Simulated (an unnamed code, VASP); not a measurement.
# CdS (Greenockite) in two plane-wave programs

Wanted: the spread between two codes on one cell, functional and k mesh. Of the first pair: The structure shown is the start of the unnamed-code relaxation below; VASP solves that cell, so the two are compared at the walk's first step.

Main program and level: unnamed code; plane waves, with VASP 6.6.1 beside it; LDA.

## 1. The structure

It takes space group P6_3mc (No. 186, hexagonal). Conventional cell: a = 4.060 Å, b = 4.060 Å, c = 6.772 Å, α = 90.00°, β = 90.00°, γ = 120.00°. Nearest to S lie 4 Cd at 2.50 to 2.53 Å. Nearest to Cd lie 4 S at 2.50 to 2.53 Å. Farther neighbours and most contacts between anions are not listed.

## 2. The unnamed code: relaxation, LDA

The unnamed code runs on its PAW soft_1 files.

The two programs are compared at the cell with which this relaxation starts, whose forces are those of its first step.

Input file input.yaml:

```yaml
crystal:
  lattice:
    - [4.0602978472, 0.0, 0.0]
    - [-2.0301489236, 3.5163210826, 0.0]
    - [0.0, 0.0, 6.7715373632]
  atoms:
    - { symbol: S, position: [0.3333333368, 0.6666666632, 0.3740012788] }
    - { symbol: S, position: [0.6666666632, 0.3333333368, 0.8740012788] }
    - { symbol: Cd, position: [0.3333333286, 0.6666666714, 0.0009987212] }
    - { symbol: Cd, position: [0.6666666714, 0.3333333286, 0.5009987212] }
kpoints:
  mp_grid: { grid: [15, 15, 8] }
hamiltonian:
  xc: lda
  pseudopotentials: { kind: paw, paw: { folder: soft_1 }, xc_functional: pbe }
scf:
  occupations: { method: gaussian, width: 0.02 }
output:
  forces: true
  stress: true
  eigenvalues: true
relax:
  adjacent_minimum: "off"
  f_tol: 0.001
  max_steps: 60
  cell: { stress_tol: 0.01, fix: [c, angles] }
```

Launch:

```console
> dft run input.yaml --threads 8 --pin off --max-ram 16384MiB --backend cpu --events-out ev --progress --plain --runs-dir out
```

Numbers of over 12 decimals in the logs are rounded to 6 here.

Log:

```text
Warning: crystal.symmetry: narrowed to the stabiliser of the fixed cell quantities (relax.cell.fix) — unitary ops 12 → 4. The narrowing is safe, since a smaller group never makes results wrong: the run goes on under it, on as many k-points as the starting group would need, or more. Excluded: 8 operations that would move a fixed cell quantity at a test strain (relax.cell.fix fixes c, alpha, beta, gamma). The cell can leave their symmetry as it relaxes.
Engine: dft, aarch64-unknown-linux-gnu
Pseudopotentials: kind: paw
Pseudopotential: S, paw, valence charge 6, recommended cutoff 420 eV (normal), soft_1/S.paw
Pseudopotential: Cd, paw, valence charge 20, recommended cutoff 420 eV (normal), soft_1/Cd.paw
Functional definition: SPW92
  exchange = slater_x
  correlation = pw_c
Crystal: 4 atoms, lattice volume = 96.679 Å³
Basis set: ecut = 420 eV, 1883 PW (Γ)
Bands: 32, of which v1, the nominal top of the filled ones, is band 26 counted from 1 (25 counted from 0)
Symmetry: 4 space group operations
k-points: 320 of 1800 (time reversal used)
Non-local potential: S, projectors of the file, l = 0: 2, l = 1: 2, l = 2: 1
Non-local potential: Cd, projectors of the file, l = 0: 3, l = 1: 2, l = 2: 2, l = 3: 1
PAW form: soft (Blöchl's): semilocal exchange-correlation on the pseudo side does not see the compensation charge
PAW frozen core: S, regenerated for the run's functional, and the local potential with it (the file was generated under x = pbe(κ = 0.804, μ = 0.219515), c = pbe(β = 0.066725))
PAW frozen core: Cd, regenerated for the run's functional, and the local potential with it (the file was generated under x = pbe(κ = 0.804, μ = 0.219515), c = pbe(β = 0.066725))
PAW one-centre angular grid: S, 110 points (default); XC on 64 Gauss nodes
PAW one-centre angular grid: Cd, 590 points (default); XC on 64 Gauss nodes
Initial density: superposition of atomic densities (chi_scale 0.1, normalization cell, long waves kept (reshape's long-wave potential 0.00 eV rms))
Initial wavefunctions: pseudopotential atomic-orbital guess
Functional: x = slater, c = lda
SCF iter   1: F=—  HF=-17977.526307 eV  |F-HF|=—  |Δ(HF+E_count)|=         —  Δρ=2.33e-2  dr2=4.48e-1  ethr=3.10e-3  ⟨swp⟩=7.4  Hψ=46289  notcnv=0
preconditioner: auto → Resta (q_TF=auto, 2.460 Å⁻¹)  ε∞=4.7  [insulator: Δε(μ)=1.188 eV  Ē_g=11.815 eV  σ=0.020 eV  W_gap=1.00  n_scr=22 (ndim 8)  ℏωp=22.7 eV  f_vac=0.058  D(μ)=0.00/eV (n_scr^D=0)  ε∞_Penn≈4.7]
SCF iter   2: F=—  HF=-17977.422020 eV  |F-HF|=—  |Δ(HF+E_count)|=   1.04e-1  Δρ=1.20e-2  dr2=1.15e-1  ethr=8.61e-4  ⟨swp⟩=3.0  Hψ=19552  notcnv=0  defer=545
SCF iter   3: F=—  HF=-17977.400386 eV  |F-HF|=—  |Δ(HF+E_count)|=   2.16e-2  Δρ=3.66e-3  dr2=1.23e-2  ethr=2.20e-4  ⟨swp⟩=2.0  Hψ=12699  notcnv=0  defer=545
SCF iter   4: F=—  HF=-17977.397874 eV  |F-HF|=—  |Δ(HF+E_count)|=   2.51e-3  Δρ=8.10e-4  dr2=7.95e-4  ethr=2.37e-5  ⟨swp⟩=2.0  Hψ=16190  notcnv=0  defer=545
SCF iter   5: F=—  HF=-17977.398034 eV  |F-HF|=—  |Δ(HF+E_count)|=   1.60e-4  Δρ=3.40e-4  dr2=1.45e-4  ethr=1.53e-6  ⟨swp⟩=2.8  Hψ=18402  notcnv=0  defer=545
SCF iter   6: F=—  HF=-17977.398095 eV  |F-HF|=—  |Δ(HF+E_count)|=   6.07e-5  Δρ=6.59e-5  dr2=3.26e-6  ethr=2.79e-7  ⟨swp⟩=2.8  Hψ=15453  notcnv=0  defer=545
SCF iter   7: F=—  HF=-17977.398095 eV  |F-HF|=—  |Δ(HF+E_count)|=   1.52e-7  Δρ=9.90e-6  dr2=1.34e-7  ethr=6.27e-9  ⟨swp⟩=2.0  Hψ=17392  notcnv=0  defer=545
SCF iter   8: F=-17977.398095 eV  HF=-17977.398095 eV  |F-HF|=2.71e-9  |Δ(HF+E_count)|=   7.26e-8  Δρ=2.15e-6  dr2=6.13e-9  ethr=1.92e-10  ⟨swp⟩=10.8  Hψ=45524  notcnv=0
SCF 1 converged in 8 iterations: F = -17977.398095 eV  dr2 = 6.13e-9
  greatest PAW one-centre occupation: 1.001 electrons in one spin orbital (limit 2), on the Cd atom at site 3 (counted from 0), in its partial waves of l = 0
relax step   1: F+E_penalty+E_count = -17977.39809502 eV  Δ(F+E_penalty+E_count) = +0.000e0 eV  max|allowed force component| = 6.946e-2 eV/Å  Δτ_max = 0.0000 Å  P = -0.871 GPa  Ω = 96.679 Å³  fix = [c, alpha, beta, gamma]  reactions: c -2.077 GPa; gamma -0.000 GPa/rad  (8 SCF iters, dr2 threshold 1.00e-7 eV, accepted)
[...]
relax step   2: F+E_penalty+E_count = -17977.39980595 eV  Δ(F+E_penalty+E_count) = -1.711e-3 eV  max|allowed force component| = 3.699e-2 eV/Å  Δτ_max = 0.0058 Å  P = -0.534 GPa  Ω = 96.141 Å³  energy of the carried Pulay correction = +8.269e-5 eV  fix = [c, alpha, beta, gamma]  reactions: c -1.679 GPa; gamma -0.000 GPa/rad  (5 SCF iters, dr2 threshold 3.02e-7 eV, accepted)
[...]
relax step   3: F+E_penalty+E_count = -17977.40010659 eV  Δ(F+E_penalty+E_count) = -3.006e-4 eV  max|allowed force component| = 2.757e-3 eV/Å  Δτ_max = 0.0043 Å  P = -0.489 GPa  Ω = 96.048 Å³  energy of the carried Pulay correction = +9.701e-5 eV  fix = [c, alpha, beta, gamma]  reactions: c -1.453 GPa; gamma -0.000 GPa/rad  (5 SCF iters, dr2 threshold 8.55e-8 eV, accepted)
[...]
relax step   4: F+E_penalty+E_count = -17977.40010807 eV  Δ(F+E_penalty+E_count) = -1.482e-6 eV  max|allowed force component| = 6.946e-5 eV/Å  Δτ_max = 0.0003 Å  P = -0.488 GPa  Ω = 96.047 Å³  energy of the carried Pulay correction = +9.705e-5 eV  fix = [c, alpha, beta, gamma]  reactions: c -1.465 GPa; gamma -0.000 GPa/rad  (4 SCF iters, dr2 threshold 4.75e-10 eV, accepted)
[...]
relax step   5: F+E_penalty+E_count = -17977.40001151 eV  Δ(F+E_penalty+E_count) = +9.656e-5 eV  max|allowed force component| = 6.677e-5 eV/Å  Δτ_max = 0.0000 Å  P = -0.488 GPa  Ω = 96.047 Å³  fix = [c, alpha, beta, gamma]  reactions: c -1.465 GPa; gamma -0.000 GPa/rad  stress off target by 3.27e-4 GPa on what of the cell is left free  SCF on the basis re-selected at this cell (its energy is not comparable with the rows above)  (6 SCF iters)
basis re-selected at this cell: Δ(F+E_penalty+E_count) = +9.656e-5 eV, ΔP = -0.000 GPa vs the last step (what re-selecting the basis moved, of the pressure what is left beyond the Pulay correction that the steps carried, after the strain that the cell walked since its last selection, with what the two solves' SCF thresholds leave and, on support functions, any second-order correction that the steps lacked; it is no m [...]
SCF converged after 6 iterations
Free energy (F): -17977.400012 eV
Harris-Foulkes:  -17977.400012 eV  (|F-HF|=3.64e-12)
Internal energy: -17977.400012 eV  (E = F + TS)
E sigma→0 (E₀):  -17977.400012 eV
Fermi energy:    7.608147 eV
--- Per-component energies (eV) ---
  E_band       = -1007.857724
  E_kinetic    = 1094.706278
  E_local      = -7999.437470  (includes V_loc(G=0)·N_el)
  E_nonlocal   = 325.335832
  E_hartree    = 3633.035128
  E_xc         = -488.265294
  E_vxc        = -558.816653  (∫ρ·V_xc dr)
  E_paw        = -9079.205405  (= ΣΔE_a)
  E_vpaw       = -1135.716461  (= ΣTr[D̂ρ^β])
  E_aug_tail   = 0.000544  (compensation charges beyond the density's cutoff)
  E_ewald      = -5465.409159
  E_core_change = 1.839534  (= ΣΔE_core)
  E_smearing   = -0.000000  (= −TS)
  E_closure    = 0.000000  (closes the sum)
  Σ components = -17977.400012   (vs F -17977.400012, Δ=0.00e0)
--- Forces (eV/Å), atoms counted from 1 ---
  atom   1  S     -0.00000000     0.00000000    -0.00006732
  atom   2  S      0.00000000    -0.00000000    -0.00006732
  atom   3  Cd     0.00000000    -0.00000000     0.00006621
  atom   4  Cd    -0.00000000     0.00000000     0.00006621
  max |Σ_I F_I| component: 2.21e-6 eV/Å
--- Stress (GPa, compression-positive) ---
        0.000327       0.000001      -0.000000
        0.000001       0.000327       0.000000
       -0.000000       0.000000      -1.465486
  P = ⅓ Tr σ = -0.4883 GPa (-4.883 kbar)
--- Band table (eV; the first three rows and the last of 320) ---
  k-point 0: bands = [... 22 lower, 6.3385, 6.9756, 7.1320, 7.1320, 8.0840, 9.8960, 13.4065, 13.4937, ... 2 higher]
  k-point 1: bands = [... 22 lower, 6.3664, 6.5790, 7.0992, 7.0992, 8.4498, 9.9096, 13.2832, 13.5128, ... 2 higher]
  k-point 2: bands = [... 22 lower, 6.4468, 6.4468, 7.0069, 7.0069, 9.0408, 9.9399, 13.0346, 13.5758, ... 2 higher]
  k-point 319: bands = [... 22 lower, 5.5432, 5.5432, 5.7042, 5.7042, 10.2967, 10.2967, 12.3263, 12.3263, ... 2 higher]
--- Relaxed structure (4 steps of the walk, 4 accepted, 1 SCFs on fresh bases) ---
  F+E_penalty+E_count = -17977.40001151 eV   max|allowed force component| = 6.677e-5 eV/Å   (the final SCF, on the basis selected at the relaxed cell)
  cell:  # Å, volume = 96.0475 Å³
    - [4.047008, -8.591707924234917e-19, 0]
    - [-2.023504, 3.504811, 0]
    - [0, 0, 6.7715373632]
  atoms:
    - { symbol: S, position: [0.333333, 0.666667, 0.372552] }
    - { symbol: S, position: [0.666667, 0.333333, 0.872552] }
    - { symbol: Cd, position: [0.333333, 0.666667, 0.00244841] }
    - { symbol: Cd, position: [0.666667, 0.333333, 0.502448] }
```

The job ended after 92 s (8 threads of Arm Neoverse N1, shared host; peak memory 1 GiB).

Reading the cycles: dr2 is the Hartree energy of the density residual (eV), the measure of convergence; HF is the Harris–Foulkes estimate of the energy, which meets the free energy F at convergence.

## 3. VASP: single point, LDA, start cell, pair 1

The same cell, functional (in two slightly different forms), mesh and smearing now go to VASP, with its own data sets.

Lines of VASP's logs that name or quote its potential files are left out.

Input file INCAR:

```
SYSTEM = CdS
PREC = Accurate
ENCUT = 400
EDIFF = 1E-06
NELM = 120
ISMEAR = 0
SIGMA = 0.02
LREAL = .FALSE.
ALGO = Normal
GGA = CA
NBANDS = 24
LORBIT = 11
LWAVE = .FALSE.
LCHARG = .FALSE.
ISIF = 2
LASPH = .TRUE.
GGA_COMPAT = .FALSE.
EFERMI = MIDGAP
KPAR = 2
```

Input file POSCAR:

```
CdS
1.0
    4.0602980000      0.0000000000      0.0000000000
   -2.0301490000      3.5163210000      0.0000000000
    0.0000000000      0.0000000000      6.7715370000
S Cd
2 2
Direct
    0.3333333333      0.6666666667      0.3740013530
    0.6666666667      0.3333333333      0.8740012792
    0.3333333333      0.6666666667      0.0009987393
    0.6666666667      0.3333333333      0.5009988131
```

Input file KPOINTS:

```
Automatic mesh
0
Gamma
15 15 8
0 0 0
```

The projector-augmented-wave data sets are S and Cd (LDA family, release 64).

Launch:

```console
> mpirun -np 2 vasp_std
```

Log:

```text
[banner, memory and clock lines left out]
running    2 mpi-ranks, on    1 nodes
 distrk:  each k-point on    1 cores,    2 groups
 distr:  one band on    1 cores,    1 groups

 POSCAR found type information on POSCAR S Cd
 POSCAR found :  2 types and       4 ions
 LDA part: xc-table for (Slater(with rela. corr.)+CA(PZ))
 , standard interpolation
 POSCAR, INCAR and KPOINTS ok, starting setup
 FFT: planning ... GRIDC
 FFT: planning ... GRID_SOFT
 FFT: planning ... GRID
 WAVECAR not read
 entering main loop
       N       E                     dE             d eps       ncg     rms          rms(c)
DAV:   1     0.215614326545E+03    0.21561E+03   -0.15479E+04  6496   0.113E+03
DAV:   2    -0.530529267324E+01   -0.22092E+03   -0.21533E+03  7592   0.316E+02
DAV:   3    -0.157412956506E+02   -0.10436E+02   -0.10407E+02  7968   0.710E+01
DAV:   4    -0.158362238406E+02   -0.94928E-01   -0.94903E-01  7632   0.657E+00
DAV:   5    -0.158379439415E+02   -0.17201E-02   -0.17200E-02  8200   0.836E-01    0.122E+01
DAV:   6    -0.148568054193E+02    0.98114E+00   -0.20598E+00  8656   0.158E+01    0.932E+00
DAV:   7    -0.148238186518E+02    0.32987E-01   -0.75145E-01  7792   0.493E+00    0.362E+00
DAV:   8    -0.148096352478E+02    0.14183E-01   -0.12639E-01  7640   0.356E+00    0.552E-01
DAV:   9    -0.148079444703E+02    0.16908E-02   -0.19860E-02  8192   0.184E+00    0.154E-01
DAV:  10    -0.148076717956E+02    0.27267E-03   -0.12129E-03  8336   0.402E-01    0.783E-02
DAV:  11    -0.148076829138E+02   -0.11118E-04   -0.11036E-04  7848   0.670E-02    0.928E-02
DAV:  12    -0.148077100843E+02   -0.27170E-04   -0.80033E-05  7392   0.443E-02    0.155E-01
DAV:  13    -0.148077808252E+02   -0.70741E-04   -0.81017E-05  7472   0.547E-02    0.285E-01
DAV:  14    -0.148079048660E+02   -0.12404E-03   -0.87557E-05  7024   0.411E-02    0.387E-01
DAV:  15    -0.148079430619E+02   -0.38196E-04   -0.85516E-06  8040   0.149E-02    0.423E-01
DAV:  16    -0.148078433075E+02    0.99754E-04   -0.39100E-05  6680   0.269E-02    0.335E-01
DAV:  17    -0.148077440248E+02    0.99283E-04   -0.86015E-05  7072   0.393E-02    0.204E-01
DAV:  18    -0.148077051659E+02    0.38859E-04   -0.42551E-05  7552   0.281E-02    0.102E-01
DAV:  19    -0.148076937095E+02    0.11456E-04   -0.17293E-05  7144   0.179E-02    0.341E-02
DAV:  20    -0.148076922922E+02    0.14173E-05   -0.31803E-06  7504   0.780E-03    0.797E-03
DAV:  21    -0.148076922288E+02    0.63430E-07   -0.35294E-07  3592   0.320E-03
   1 F= -.14807692E+02 E0= -.14807692E+02  d E =0.000000E+00
```

OUTCAR, selected parts (step 3):

```text
ion  position               nearest neighbor table
   1  0.333  0.667  0.374-   4 2.50   4 2.50   4 2.50   3 2.53
   2  0.667  0.333  0.874-   3 2.50   3 2.50   3 2.50   4 2.53
   3  0.333  0.667  0.001-   2 2.50   2 2.50   2 2.50   1 2.53
   4  0.667  0.333  0.501-   1 2.50   1 2.50   1 2.50   2 2.53

  LATTYP: Found a hexagonal cell.
 ALAT       =     4.0602980000
 C/A-ratio  =     1.6677438454

 Subroutine GETGRP returns: Found 12 space group operations
 (whereof  6 operations were pure point group operations)

The static configuration has the point symmetry C_3v.
 The point group associated with its full space group is C_6v.

 Found    135 irreducible k-points:

   k-points           NKPTS =    135   k-points in BZ     NKDIM =    135   number of bands    NBANDS=     24

   dimension x,y,z NGX =    28 NGY =   28 NGZ =   48
   dimension x,y,z NGXF=    56 NGYF=   56 NGZF=   96

   ENCUT  =  400.0 eV  29.40 Ry    5.42 a.u.   6.62  6.62 11.04*2*pi/ulx,y,z

   NELECT =      36.0000    total number of electrons

 k-points in reciprocal lattice and weights: Automatic mesh
   0.00000000  0.00000000  0.00000000       0.001
   0.06666667  0.00000000  0.00000000       0.003
   0.13333333 -0.00000000  0.00000000       0.003
   0.20000000  0.00000000  0.00000000       0.003
   0.26666667 -0.00000000  0.00000000       0.003
   0.33333333  0.00000000  0.00000000       0.003
   0.40000000  0.00000000  0.00000000       0.003
   0.46666667  0.00000000  0.00000000       0.003
   0.06666667  0.06666667  0.00000000       0.003
[...]
0.33333333  0.26666667  0.50000000       0.007
   0.33333333  0.33333333  0.50000000       0.001

 average (electrostatic) potential at core
       1 -89.6679       2 -89.6680       3 -39.9409       4 -39.9409

 E-fermi :   1.8770

 k-point     1 :       0.0000    0.0000    0.0000
  band No.  band energies     occupation
    ...
     14       0.6109      2.00000
     15       0.6109      2.00000
     16       1.2515      2.00000
     17       1.3878      2.00000
     18       1.3878      2.00000
     19       2.3662      0.00000
     20       4.1251      0.00000
     21       7.7196      0.00000
     22       7.7565      0.00000
     23       7.7565      0.00000
    ...

 k-point     2 :       0.0667    0.0000    0.0000
  band No.  band energies     occupation
    ...
     14       0.3912      2.00000
     15       0.5481      2.00000
     16       1.0186      2.00000
     17       1.2263      2.00000
     18       1.3522      2.00000
     19       2.7100      0.00000
     20       4.3343      0.00000
     21       7.5459      0.00000
     22       7.8273      0.00000
     23       7.8297      0.00000
    ...

 k-point     3 :       0.1333   -0.0000    0.0000
  band No.  band energies     occupation
    ...
     14      -0.1418      2.00000
     15       0.3789      2.00000
     16       0.4048      2.00000
     17       1.1250      2.00000
     18       1.2503      2.00000
     19       3.2738      0.00000
     20       4.8031      0.00000
     21       7.1447      0.00000
     22       7.9845      0.00000
     23       8.0150      0.00000
    ...

  Total       -0.0979689     -0.0979689     -1.2121907      0.0000000      0.0000000      0.0000000
  in kB       -1.6235484     -1.6235482    -20.0885159      0.0000000      0.0000000      0.0000000
  external PRESSURE =      -7.7785375 kB  Pullay stress =       0.0000000 kB

  energy-cutoff  :      400.00
  volume of cell :       96.68
      direct lattice vectors                 reciprocal lattice vectors
     4.060298000  0.000000000  0.000000000     0.246287341  0.142194072  0.000000000
    -2.030149000  3.516321000  0.000000000     0.000000000  0.284388143  0.000000000
     0.000000000  0.000000000  6.771537000     0.000000000  0.000000000  0.147676960

 POSITION                                       TOTAL-FORCE (eV/Angst)
 -----------------------------------------------------------------------------------
     -0.00000      2.34421      2.53256        -0.000000      0.000000     -0.076192
      2.03015      1.17211      5.91833         0.000000     -0.000000     -0.076192
     -0.00000      2.34421      0.00676         0.000000     -0.000000      0.076192
      2.03015      1.17211      3.39253        -0.000000      0.000000      0.076192
 -----------------------------------------------------------------------------------
    total drift:                                0.000000      0.000000     -0.001522

  FREE ENERGIE OF THE ION-ELECTRON SYSTEM (eV)
  ---------------------------------------------------
  free  energy   TOTEN  =       -14.8076922288 eV

  energy  without entropy=      -14.8076922288  energy(sigma->0) =      -14.80769223

 total charge
# of ion       s       p       d       tot
------------------------------------------
    1        1.323   2.387   0.000   3.709
    2        1.323   2.387   0.000   3.709
    3        0.446   0.350   9.550  10.345
    4        0.446   0.350   9.550  10.345
--------------------------------------------------
tot          3.537   5.473  19.100  28.109

[... 3 further parts left out ...]
```

The run ends at a pressure of -0.78 GPa, with forces up to 0.076 eV/Å.

## 4. Comparison

Known differences besides the potentials themselves: the two LDA forms differ slightly; the data sets hold 52 valence electrons in the unnamed code (on its PAW soft_1 files) and 36 in VASP; the cutoff is 420 eV in the unnamed code and 400 eV in VASP; VASP's log shows a relativistic correction to its local exchange, the unnamed code's none. Total energies have different zeros and are not compared.

Forces (eV/Å; atoms numbered as in POSCAR):

| atom | unnamed code x, y, z | VASP x, y, z |
| --- | --- | --- |
| S1 | 0.000, 0.000, -0.069 | 0.000, 0.000, -0.076 |
| S2 | 0.000, 0.000, -0.069 | 0.000, 0.000, -0.076 |
| Cd3 | 0.000, 0.000, 0.069 | 0.000, 0.000, 0.076 |
| Cd4 | 0.000, 0.000, 0.069 | 0.000, 0.000, 0.076 |

The forces differ by 3.9 meV/Å r.m.s., which is 8.8 % of the r.m.s. force of 0.044 eV/Å (both taken over all components).

## 5. The unnamed code: relaxation, LDA

This run makes the geometry at which the two programs are then compared. The cell compared in this pair holds 96.05 Å³, against 96.68 Å³ for the pair before.

The structure compared here is the end of the unnamed-code relaxation.

This is the run of step 2 again, met here at its other cell.

[end of part 1 of 2]

[Lines on the potential files, build, host, timing and source positions are cut from VASP's logs without a mark.]

[Logs are printed without paths, hosts, clocks, repeated set-up lines and the standing remarks that a program may print on its own settings, such as how far it seeks lower states.]

[Hosts, paths, dates, database ids (printed as entryN), source tags and the programs' standing remarks are cut or masked in the printed files.]

[VASP runs that did not converge can be left out without a line of their own.]
